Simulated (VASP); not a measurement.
TbRh, 2 atoms in the cell. Symmetry: Pm-3m, No. 221, cubic system. Conventional cell: a = 3.417 Å, b = 3.417 Å, c = 3.417 Å, α = 90.00°, β = 90.00°, γ = 90.00°. Around Tb (site symmetry m-3m) lie 8 Rh at 2.96 Å. Around Rh (site symmetry m-3m) lie 8 Tb at 2.96 Å. 

```yaml
Program: VASP 6.6.1
Task: single point
Functional: PBE
Potentials_or_basis: VASP PAW PBE potentials, release 64 (Tb, Rh)
Cutoff: 900 eV
k_mesh: 19 × 19 × 19
Occupations: methfessel-paxton, width 0.1 eV
Spin: collinear spin, ferromagnetic start
Starting_moments: "[6.0, 0.6] μB"
Further_INCAR_settings: ADDGRID = False; ALGO = Normal; EDIFF = 1e-08; NBANDS = 25
```

Potentials or basis: VASP PAW PBE potentials, release 64 (Tb, Rh).

Launch:

```sh
$ cat potpaw_PBE.64/Tb/POTCAR potpaw_PBE.64/Rh/POTCAR > POTCAR
$ mpirun -np 1 vasp_std > vasp.out
```

Hardware: 1 thread of Intel(R) Xeon(R) 6975P-C (Granite Rapids), on a shared host.

Problem. Estimate the wall time of this run.

Solution. Run time: 36 min on 1 thread of Intel(R) Xeon(R) 6975P-C (Granite Rapids), on a shared host, peak memory 0.94 GiB. Counts: scf iterations 81, k points 220.
